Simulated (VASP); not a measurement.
# BeTe (F-43m) in VASP: single point with PBE

Aim: the single point of BeTe with PBE.

Program: VASP 6.6.1. These are calculated values, not measurements. Logs are shortened: lines on timing, memory, paths and dates and some standing lists are left out, and cuts for length are marked.

## (1) The crystal as given

It takes space group F-43m (No. 216, cubic). Conventional cell: a = 5.692 Å, b = 5.692 Å, c = 5.692 Å, α = 90.00°, β = 90.00°, γ = 90.00°. Around Be (site symmetry -43m) lie 4 Te at 2.46 Å. Te (site symmetry -43m) is surrounded by 4 Be at 2.46 Å.

## (2) Single point, PBE

INCAR reads:

```
PREC = Accurate
ENCUT = 520
EDIFF = 1E-6
ISMEAR = 0
SIGMA = 0.01
LREAL = F
LASPH = T
NELM = 60
ALGO = Normal
ISIF = 2
LWAVE = F
LCHARG = F
GGA = PE
NBANDS = 11
```

KPOINTS reads:

```
regular mesh
0
Gamma
  8 8 8
```

POSCAR reads:

```
BeTe
1.0
    0.0000000000      2.8459635232      2.8459635232
    2.8459635232      0.0000000000      2.8459635232
    2.8459635232      2.8459635232      0.0000000000
Be Te
1 1
Direct
    0.0000000000      0.0000000000      0.0000000000
    0.2500000000      0.2500000000      0.2500000000
```

Potentials or basis: VASP PAW PBE potentials, release 64 (Be, Te).

Run with:

```bash
$ cat potpaw_PBE.64/Be/POTCAR potpaw_PBE.64/Te/POTCAR > POTCAR
$ mpirun -np 1 vasp_std > vasp.out
```

OUTCAR:

```text
PREC = Accurate
   ENCUT = 520
   EDIFF = 1E-6
   ISMEAR = 0
   LREAL = F
   LASPH = T
   NELM = 60
   ISIF = 2
   GGA = PE

 ion  position               nearest neighbor table
   1  0.000  0.000  0.000-   2 2.46   2 2.46   2 2.46   2 2.46
   2  0.250  0.250  0.250-   1 2.46   1 2.46   1 2.46   1 2.46

  LATTYP: Found a face centered cubic cell.
 ALAT       =     5.6919270464

  Lattice vectors:

 A1 = (   0.0000000000,   2.8459635232,   2.8459635232)
 A2 = (   2.8459635232,   0.0000000000,   2.8459635232)
 A3 = (   2.8459635232,   2.8459635232,   0.0000000000)

Analysis of symmetry for initial positions (statically):
=====================================================================
 Subroutine PRICEL returns:
 Original cell was already a primitive cell.

 Routine SETGRP: Setting up the symmetry group for a
 face centered cubic supercell.

 Subroutine GETGRP returns: Found 24 space group operations
 (whereof 24 operations were pure point group operations)
 out of a pool of 48 trial point group operations.

The static configuration has the point symmetry T_d .

Analysis of symmetry for dynamics (positions and initial velocities):
=====================================================================
 Subroutine PRICEL returns:
 Original cell was already a primitive cell.

 Routine SETGRP: Setting up the symmetry group for a
 face centered cubic supercell.

 Subroutine GETGRP returns: Found 24 space group operations
 (whereof 24 operations were pure point group operations)
 out of a pool of 48 trial point group operations.

The dynamic configuration has the point symmetry T_d .

 Subroutine INISYM returns: Found 24 space group operations
 (whereof 24 operations are pure point group operations),
 and found     1 'primitive' translations

----------------------------------------------------------------------------------------

                                     Primitive cell

  volume of cell :      46.1018

  direct lattice vectors                    reciprocal lattice vectors
     0.000000000  2.845963523  2.845963523    -0.175687424  0.175687424  0.175687424
     2.845963523  0.000000000  2.845963523     0.175687424 -0.175687424  0.175687424
     2.845963523  2.845963523  0.000000000     0.175687424  0.175687424 -0.175687424

  length of vectors
     4.024800213  4.024800213  4.024800213     0.304299545  0.304299545  0.304299545

  position of ions in fractional coordinates (direct lattice)
     0.000000000  0.000000000  0.000000000
     0.250000000  0.250000000  0.250000000

  ion indices of the primitive-cell ions
   primitive index   ion index
                 1           1
[... 85 lines left out ...]
   NUPDOWN=      -1.0000    fix difference up-down
   EMIN   =  10.00;   EMAX   =-10.00  energy-range for DOS
   EFERMI =   0.00;   METHOD = LEGACY
   ISMEAR =     0;   SIGMA  =   0.01  broadening in eV -4-tet -1-fermi 0-gaus
   EFERMI_NEDOS =   21; number of points for ismear=-14 and -15
   IALGO  =     38    algorithm
   IMIX   =      4    mixing-type and parameters
     AMIX     =   0.40;   BMIX     =  1.00
     AMIX_MAG =   1.60;   BMIX_MAG =  1.00
  volume/ion in A,a.u.               =      23.05       155.56
  Fermi-wavevector in a.u.,A,eV,Ry     =   0.913129  1.725564 11.344601  0.833805
  Thomas-Fermi vector in A             =   2.037605
   LORBIT       =      0    0 simple, 1 ext, 2 COOP (PROOUT), +10 PAW based schemes
   GGA     = PE    functional components
   LHFCALC =     F    Hartree Fock is set to
   AEXX    =    0.0000 exact exchange contribution
   IVDW    =     0    specifies the selected vdW correction
   LEPSILON=     F    determine dielectric tensor
   LRPA    =     F    only Hartree local field effects (RPA)
 non-spin polarized calculation
 Gauss-broadening in eV      SIGMA  =   0.01
  energy-cutoff  :      520.00
  volume of cell :       46.10
 maximum number of plane-waves:      1254
 NGX is ok and might be reduce to    30
   NGX = 15   NGY = 15   NGZ = 15

 number of electron       8.0000001 magnetization

 Free energy of the ion-electron system (eV)
  ---------------------------------------------------
  ext. energy  EPLUGINS =         0.00000000
  ---------------------------------------------------
  free energy    TOTEN  =        -7.62327943 eV

  energy without entropy =       -7.62327943  energy(sigma->0) =       -7.62327943

 E-fermi :   4.8043     XC(G=0):  -8.9297

 val. band max:        4.7464466621   @ k =   0.0000   0.0000   0.0000
 cond. band min:       6.7960602406   @ k =   0.5000   0.5000   0.0000
 fundamental gap:      2.0496135785
 Fermi energy:         4.8043072074

 k-point     1 :       0.0000    0.0000    0.0000
  band No.  band energies     occupation
      1      -7.3455      2.00000
      2       4.7464      2.00000
      3       4.7464      2.00000
      4       4.7464      2.00000
      5       8.3387      0.00000
      6       8.3812      0.00000
      7       8.3812      0.00000
      8       8.3812      0.00000
      9      13.0147      0.00000
     10      14.9248      0.00000
     11      14.9248      0.00000
[... 309 lines left out ...]
 k-point    24 :      -0.3750    0.2500    0.1250
  band No.  band energies     occupation
      1      -5.8535      2.00000
      2      -0.1916      2.00000
      3       1.9632      2.00000
      4       2.9320      2.00000
      5       8.9144      0.00000
      6       9.1338      0.00000
      7      11.3137      0.00000
      8      12.3925      0.00000
      9      13.1945      0.00000
     10      16.2152      0.00000
     11      16.5536      0.00000

 [... further k-points ...]

------------------------ aborting loop because EDIFF is reached ----------------------------------------

  FORCE on cell =-STRESS in cart. coord.  units (eV):
  Direction    XX          YY          ZZ          XY          YZ          ZX
  --------------------------------------------------------------------------------------
  -------------------------------------------------------------------------------------
  Total       -0.1974705     -0.1974705     -0.1974705     -0.0000000      0.0000000      0.0000000
  in kB       -6.8626980     -6.8626980     -6.8626980     -0.0000000      0.0000000      0.0000000
  external PRESSURE =      -6.8626980 kB  Pullay stress =       0.0000000 kB

 VOLUME and BASIS-vectors are now :
 -----------------------------------------------------------------------------
  energy-cutoff  :      520.00
  volume of cell :       46.10
      direct lattice vectors                 reciprocal lattice vectors
     0.000000000  2.845963523  2.845963523    -0.175687424  0.175687424  0.175687424
     2.845963523  0.000000000  2.845963523     0.175687424 -0.175687424  0.175687424
     2.845963523  2.845963523  0.000000000     0.175687424  0.175687424 -0.175687424

 POSITION                                       TOTAL-FORCE (eV/Angst)
 -----------------------------------------------------------------------------------
      0.00000      0.00000      0.00000        -0.000000     -0.000000     -0.000000
      1.42298      1.42298      1.42298         0.000000      0.000000      0.000000
 -----------------------------------------------------------------------------------
    total drift:                                0.000000      0.000000      0.000000

  FREE ENERGIE OF THE ION-ELECTRON SYSTEM (eV)
  ---------------------------------------------------
  free  energy   TOTEN  =        -7.6232794275 eV

  energy  without entropy=       -7.6232794275  energy(sigma->0) =       -7.62327943
```

OSZICAR:

```text
N       E                     dE             d eps       ncg     rms          rms(c)
DAV:   1     0.190807902869E+02    0.19081E+02   -0.33006E+03   638   0.588E+02
DAV:   2    -0.662701891970E+01   -0.25708E+02   -0.24590E+02   828   0.912E+01
DAV:   3    -0.772099922852E+01   -0.10940E+01   -0.10923E+01   847   0.200E+01
DAV:   4    -0.773294813441E+01   -0.11949E-01   -0.11948E-01   764   0.237E+00
DAV:   5    -0.773319164803E+01   -0.24351E-03   -0.24351E-03   816   0.330E-01    0.393E+00
DAV:   6    -0.764833267273E+01    0.84859E-01   -0.97038E-02   743   0.124E+00    0.237E+00
DAV:   7    -0.762222968330E+01    0.26103E-01   -0.89094E-02   736   0.131E+00    0.425E-01
DAV:   8    -0.762296591076E+01   -0.73623E-03   -0.55897E-03   725   0.425E-01    0.718E-02
DAV:   9    -0.762321238752E+01   -0.24648E-03   -0.30416E-04   752   0.103E-01    0.277E-02
DAV:  10    -0.762327468287E+01   -0.62295E-04   -0.76668E-05   732   0.449E-02    0.146E-02
DAV:  11    -0.762327714922E+01   -0.24664E-05   -0.24113E-06   831   0.925E-03    0.947E-03
DAV:  12    -0.762327937166E+01   -0.22224E-05   -0.46982E-06   683   0.123E-02    0.505E-03
DAV:  13    -0.762327942748E+01   -0.55825E-07   -0.27810E-08   497   0.124E-03
   1 F= -.76232794E+01 E0= -.76232794E+01  d E =-.954495E-19
```

Wall time 13 s (1 thread of AMD EPYC 7R13 (Zen 3), shared host); peak memory 0.14 GiB.

What came out:

```
Free energy            : -7.6233 eV
Pressure               : -0.7 GPa
Band gap on the k mesh : 2.05 eV, indirect (least direct gap 3.59 eV)
```

Caveat: spin-orbit coupling is left out, which moves the levels of the heavy elements.
